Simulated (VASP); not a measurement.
# LaMgO3 (Pm-3m) in VASP: single point with r2SCAN+D3(BJ)

Aim: the single point of LaMgO3 with r2SCAN+D3(BJ).

All numbers are computed with VASP 6.6.1; they aren't measurements. Logs are shortened: lines on timing, memory, paths and dates and some standing lists are left out, and cuts for length are marked.

**1. The structure**

Symmetry: Pm-3m, No. 221, cubic system. Conventional cell: a = 3.946 Å, b = 3.946 Å, c = 3.946 Å, α = 90.00°, β = 90.00°, γ = 90.00°. La (site symmetry m-3m) is surrounded by 12 O at 2.79 Å. Mg (site symmetry m-3m) is surrounded by 6 O at 1.97 Å. O (site symmetry 4/mmm) is surrounded by 2 Mg at 1.97 Å.

The cell comes from a database or a generator and needn't be the stable form of this composition.

**2. Single point, r2SCAN+D3(BJ)**

Contents of run.py:

```python
from ase.calculators.vasp import Vasp
from ase.dft.bandgap import bandgap
from ase.spacegroup import crystal

atoms = crystal(
    ['La', 'Mg', 'O'],
    basis=[[0.0, 0.0, 0.0], [0.5, 0.5, 0.5], [0.0, 0.5, 0.5]],
    spacegroup=221,
    setting=1,
    cellpar=[3.945789, 3.945789, 3.945789, 90.0, 90.0, 90.0],
    primitive_cell=True,
)
calc = Vasp(
    directory='calc',
    xc='r2scan',
    pp='PBE',
    setups='recommended',
    prec='Accurate',
    encut=520,
    ediff=1e-07,
    ismear=-1,
    sigma=0.1,
    lreal=False,
    lasph=True,
    nelm=100,
    algo='Normal',
    isif=2,
    lwave=False,
    lcharg=True,
    lmixtau=True,
    ivdw=12,
    vdw_s6=1.0,
    vdw_s8=0.78981345,
    vdw_a1=0.49484001,
    vdw_a2=5.73083694,
    lelf=True,
    lvhar=True,
    kpts=[7, 7, 7],
    gamma=True,
)
atoms.calc = calc

print('energy (eV):', atoms.get_potential_energy())
print('free energy (eV):', atoms.get_potential_energy(force_consistent=True))
print('forces (eV/A):')
print(atoms.get_forces())
print('stress (eV/A^3, Voigt):', atoms.get_stress())
print('Fermi level (eV):', calc.get_fermi_level())
gap, top, bottom = bandgap(calc)
print('band gap (eV):', gap, 'from (spin, k, band)', top, 'to', bottom)
```

Potentials or basis: VASP PAW PBE potentials, release 64 (La, Mg, O).

Run with:

```
python run.py
```

Output:

```text
energy (eV): -66.43289582999999
free energy (eV): -66.510421
forces (eV/A):
[[0. 0. 0.]
 [0. 0. 0.]
 [0. 0. 0.]
 [0. 0. 0.]
 [0. 0. 0.]]
stress (eV/A^3, Voigt): [ 0.03621627  0.03621627  0.03621627 -0.         -0.          0.        ]
Fermi level (eV): 5.06853911
band gap (eV): 0.0 from (spin, k, band) (None, None, None) to (None, None, None)
```

OUTCAR:

```text
ENCUT = 520.000000
   EDIFF = 1.00e-07
   METAGGA = R2SCAN
   PREC = Accurate
   ISIF = 2
   ISMEAR = -1
   NELM = 100
   IVDW = 12
   LASPH = .TRUE.
   LREAL = .FALSE.
 IVDW          = 12

 ion  position               nearest neighbor table
   1  0.000  0.000  0.000-   3 2.79   4 2.79   5 2.79   3 2.79   4 2.79   3 2.79   5 2.79   3 2.79
                             4 2.79   5 2.79   4 2.79   5 2.79   2 3.42   2 3.42   2 3.42   2 3.42
   2  0.500  0.500  0.500-   3 1.97   4 1.97   5 1.97   5 1.97   4 1.97   3 1.97   1 3.42   1 3.42
                             1 3.42   1 3.42   1 3.42   1 3.42   1 3.42   1 3.42
   3  0.000  0.500  0.500-   2 1.97   2 1.97   1 2.79   1 2.79   1 2.79   1 2.79
   4  0.500  0.000  0.500-   2 1.97   2 1.97   1 2.79   1 2.79   1 2.79   1 2.79
   5  0.500  0.500  0.000-   2 1.97   2 1.97   1 2.79   1 2.79   1 2.79   1 2.79

  LATTYP: Found a simple cubic cell.
 ALAT       =     3.9457890000

  Lattice vectors:

 A1 = (   3.9457890000,   0.0000000000,   0.0000000000)
 A2 = (   0.0000000000,   3.9457890000,   0.0000000000)
 A3 = (   0.0000000000,   0.0000000000,   3.9457890000)

Analysis of symmetry for initial positions (statically):
=====================================================================
 Subroutine PRICEL returns:
 Original cell was already a primitive cell.

 Routine SETGRP: Setting up the symmetry group for a
 simple cubic supercell.

 Subroutine GETGRP returns: Found 48 space group operations
 (whereof 48 operations were pure point group operations)
 out of a pool of 48 trial point group operations.

The static configuration has the point symmetry O_h .

Analysis of symmetry for dynamics (positions and initial velocities):
=====================================================================
 Subroutine PRICEL returns:
 Original cell was already a primitive cell.

 Routine SETGRP: Setting up the symmetry group for a
 simple cubic supercell.

 Subroutine GETGRP returns: Found 48 space group operations
 (whereof 48 operations were pure point group operations)
 out of a pool of 48 trial point group operations.

The dynamic configuration has the point symmetry O_h .

 Subroutine INISYM returns: Found 48 space group operations
 (whereof 48 operations are pure point group operations),
 and found     1 'primitive' translations

----------------------------------------------------------------------------------------

                                     Primitive cell

  volume of cell :      61.4330

  direct lattice vectors                    reciprocal lattice vectors
     3.945789000  0.000000000  0.000000000     0.253434738  0.000000000  0.000000000
     0.000000000  3.945789000  0.000000000     0.000000000  0.253434738  0.000000000
     0.000000000  0.000000000  3.945789000     0.000000000  0.000000000  0.253434738

  length of vectors
     3.945789000  3.945789000  3.945789000     0.253434738  0.253434738  0.253434738

  position of ions in fractional coordinates (direct lattice)
     0.000000000  0.000000000  0.000000000
     0.500000000  0.500000000  0.500000000
     0.000000000  0.500000000  0.500000000
     0.500000000  0.000000000  0.500000000
     0.500000000  0.500000000  0.000000000

  ion indices of the primitive-cell ions
   primitive index   ion index
                 1           1
                 2           2
                 3           3
                 4           4
                 5           5

----------------------------------------------------------------------------------------

 KPOINTS: KPOINTS created by Atomic Simulation Env

Automatic generation of k-mesh.
 Grid dimensions read from file:
 generate k-points for:    7    7    7

 Generating k-lattice:

  Cartesian coordinates                     Fractional coordinates (reciprocal lattice)
     0.036204963  0.000000000  0.000000000     0.142857143  0.000000000  0.000000000
     0.000000000  0.036204963  0.000000000     0.000000000  0.142857143  0.000000000
     0.000000000  0.000000000  0.036204963     0.000000000  0.000000000  0.142857143

  Length of vectors
     0.036204963  0.036204963  0.036204963

  Shift w.r.t. Gamma in fractional coordinates (k-lattice)
     0.000000000  0.000000000  0.000000000

 Subroutine IBZKPT returns following result:
 ===========================================

 Found     20 irreducible k-points:

 Following reciprocal coordinates:
            Coordinates               Weight
  0.000000  0.000000  0.000000      1.000000
  0.142857  0.000000  0.000000      6.000000
  0.285714  0.000000  0.000000      6.000000
  0.428571  0.000000  0.000000      6.000000
  0.142857  0.142857  0.000000     12.000000
  0.285714  0.142857  0.000000     24.000000
[... 12 lines left out ...]
  0.428571  0.428571  0.285714     24.000000
  0.428571  0.428571  0.428571      8.000000
   k-points           NKPTS =     20   k-points in BZ     NKDIM =     20   number of bands    NBANDS=     19
   number of dos      NEDOS =    301   number of ions     NIONS =      5
   total plane-waves  NPLWV =  27000
   dimension x,y,z NGX =    30 NGY =   30 NGZ =   30
   dimension x,y,z NGXF=    60 NGYF=   60 NGZF=   60
   ions per type =               1   1   3
   NGX,Y,Z   is equivalent  to a cutoff of  12.64, 12.64, 12.64 a.u.
   NGXF,Y,Z  is equivalent  to a cutoff of  25.28, 25.28, 25.28 a.u.
 SYSTEM =  unknown system
   PREC   = accura    normal or accurate (medium, high low for compatibility)
   ISTART =      0    job   : 0-new  1-cont  2-samecut
   ICHARG =      2    charge: 1-file 2-atom 10-const
   ISPIN  =      1    spin polarized calculation?
   LNONCOLLINEAR =      F non collinear calculations
   LSORBIT =      F    spin-orbit coupling
   LASPH  =      T    aspherical Exc in radial PAW
   ENCUT  =  520.0 eV  38.22 Ry    6.18 a.u.   7.34  7.34  7.34*2*pi/ulx,y,z
   NELM   =    100;   NELMIN=  2; NELMDL= -5     # of ELM steps
   EDIFF  = 0.1E-06   stopping-criterion for ELM
   LREAL  =      F    real-space projection
   EDIFFG = 0.1E-05   stopping-criterion for IOM
   NSW    =      0    number of steps for IOM
   IBRION =     -1    ionic relax: 0-MD 1-quasi-New 2-CG
   NFREE  =      0    steps in history (QN), initial steepest desc. (CG)
   ISIF   =      2    stress and relaxation
   ISYM   =      2    0-nonsym 1-usesym 2-fastsym
   POTIM  = 0.5000    time-step for ionic-motion
   TEBEG  =    0.0;   TEEND  =   0.0 temperature during run
   PSTRESS=    0.0 pullay stress
   NELECT =      31.0000    total number of electrons
   NUPDOWN=      -1.0000    fix difference up-down
   EMIN   =  10.00;   EMAX   =-10.00  energy-range for DOS
   EFERMI =   0.00;   METHOD = LEGACY
   ISMEAR =    -1;   SIGMA  =   0.10  broadening in eV -4-tet -1-fermi 0-gaus
   EFERMI_NEDOS =   21; number of points for ismear=-14 and -15
   IALGO  =     38    algorithm
   IMIX   =      4    mixing-type and parameters
     AMIX     =   0.40;   BMIX     =  1.00
     AMIX_MAG =   1.60;   BMIX_MAG =  1.00
  volume/ion in A,a.u.               =      12.29        82.91
  Fermi-wavevector in a.u.,A,eV,Ry     =   1.303351  2.462977 23.112557  1.698725
  Thomas-Fermi vector in A             =   2.434359
   LORBIT       =      0    0 simple, 1 ext, 2 COOP (PROOUT), +10 PAW based schemes
   METAGGA = R2SCAN    functional components
   LHFCALC =     F    Hartree Fock is set to
   AEXX    =    0.0000 exact exchange contribution
   IVDW    =    12    specifies the selected vdW correction
   LEPSILON=     F    determine dielectric tensor
   LRPA    =     F    only Hartree local field effects (RPA)
 non-spin polarized calculation
  energy-cutoff  :      520.00
  volume of cell :       61.43
 maximum number of plane-waves:      1675
 NGX is ok and might be reduce to    30
   NGX = 15   NGY = 15   NGZ = 15

 number of electron      30.9999992 magnetization

 Free energy of the ion-electron system (eV)
  ---------------------------------------------------
  ext. energy  EPLUGINS =         0.00000000
  ---------------------------------------------------
  free energy    TOTEN  =       -65.90126642 eV

  energy without entropy =      -65.74621609  energy(sigma->0) =      -65.82374125

 E-fermi :   5.0685     XC(G=0): -11.6304

 val. band max:        5.0590708557   @ k =   0.2857   0.2857   0.1429
 cond. band min:       5.0759345387   @ k =   0.1429   0.1429   0.0000
 fundamental gap:      0.0168636831
 Fermi energy:         5.0685391120

 k-point     1 :       0.0000    0.0000    0.0000
  band No.  band energies     occupation
      1     -26.7300      2.00000
      2     -12.8257      2.00000
      3     -11.4347      2.00000
      4     -11.4347      2.00000
      5      -9.7749      2.00000
      6      -9.7749      2.00000
[... 11 lines left out ...]
     18       8.9840      0.00000
     19       9.7577      0.00000

 k-point     2 :       0.1429    0.0000    0.0000
  band No.  band energies     occupation
      1     -26.7208      2.00000
      2     -12.8779      2.00000
      3     -11.5873      2.00000
      4     -11.4269      2.00000
      5      -9.7579      2.00000
      6      -9.7579      2.00000
[... 11 lines left out ...]
     18       9.2719      0.00000
     19       9.7387      0.00000

 k-point     3 :       0.2857    0.0000    0.0000
  band No.  band energies     occupation
      1     -26.6998      2.00000
      2     -13.0289      2.00000
      3     -11.7828      2.00000
      4     -11.4084      2.00000
      5      -9.7192      2.00000
      6      -9.7192      2.00000
[... 346 lines left out ...]
      1     -26.6183      2.00000
      2     -12.3012      2.00000
      3     -12.1036      2.00000
      4     -11.8378      2.00000
      5      -9.9865      2.00000
      6      -9.7986      2.00000
[... 11 lines left out ...]
     18       9.5918      0.00000
     19       9.6811      0.00000

 k-point    20 :       0.4286    0.4286    0.4286
  band No.  band energies     occupation
      1     -26.6054      2.00000
      2     -12.0682      2.00000
      3     -11.8940      2.00000
      4     -11.8940      2.00000
      5     -10.0970      2.00000
      6     -10.0970      2.00000
[... 11 lines left out ...]
     18       9.6185      0.00000
     19       9.6360      0.00000

------------------------ aborting loop because EDIFF is reached ----------------------------------------

 Edisp (eV)   -0.60915

 E8    (eV) :    -0.2150

  FORCE on cell =-STRESS in cart. coord.  units (eV):
  Direction    XX          YY          ZZ          XY          YZ          ZX
  --------------------------------------------------------------------------------------
  -------------------------------------------------------------------------------------
  Total      -2.22487    -2.22487    -2.22487    -0.00000    -0.00000     0.00000
  in kB     -58.02486   -58.02486   -58.02486    -0.00000    -0.00000     0.00000
  external pressure =      -58.02 kB  Pullay stress =        0.00 kB

 VOLUME and BASIS-vectors are now :
 -----------------------------------------------------------------------------
  energy-cutoff  :      520.00
  volume of cell :       61.43
      direct lattice vectors                 reciprocal lattice vectors
     3.945789000  0.000000000  0.000000000     0.253434738  0.000000000  0.000000000
     0.000000000  3.945789000  0.000000000     0.000000000  0.253434738  0.000000000
     0.000000000  0.000000000  3.945789000     0.000000000  0.000000000  0.253434738

 POSITION                                       TOTAL-FORCE (eV/Angst)
 -----------------------------------------------------------------------------------
      0.00000      0.00000      0.00000         0.000000      0.000000      0.000000
      1.97289      1.97289      1.97289         0.000000      0.000000      0.000000
      0.00000      1.97289      1.97289         0.000000      0.000000      0.000000
      1.97289      0.00000      1.97289         0.000000      0.000000      0.000000
      1.97289      1.97289      0.00000         0.000000      0.000000      0.000000
 -----------------------------------------------------------------------------------
    total drift:                               -0.000000      0.000000      0.000000

  FREE ENERGIE OF THE ION-ELECTRON SYSTEM (eV)
  ---------------------------------------------------
  free  energy   TOTEN  =       -66.5104209986 eV

  energy  without entropy=      -66.3553706634  energy(sigma->0) =      -66.43289583
```

INCAR:

```text
ENCUT = 520.000000
SIGMA = 0.100000
VDW_S6 = 1.000000
VDW_S8 = 0.789813
VDW_A1 = 0.494840
VDW_A2 = 5.730837
EDIFF = 1.00e-07
ALGO = Normal
METAGGA = R2SCAN
PREC = Accurate
ISIF = 2
ISMEAR = -1
NELM = 100
IVDW = 12
LASPH = .TRUE.
LCHARG = .TRUE.
LELF = .TRUE.
LVHAR = .TRUE.
LWAVE = .FALSE.
LMIXTAU = .TRUE.
LREAL = .FALSE.
```

Run time: 1.8 min. Hardware: 1 thread of Intel Xeon Platinum 8488C (Sapphire Rapids), shared host; peak memory 0.19 GiB.

Results:

```yaml
Free_energy: -66.5104 eV
Pressure: -5.8 GPa
Band_gap_on_the_k_mesh: none (metal or under the smearing width)
Dispersion_energy_per_atom: -0.122 eV
```

Caveat: the PAW data sets were made with another functional, which shifts forces and pressure a little; an odd number of electrons without spin polarisation forces a metal; a magnetic or distorted state may lie lower; pairwise dispersion overbinds metals, which lowers pressure and volume.
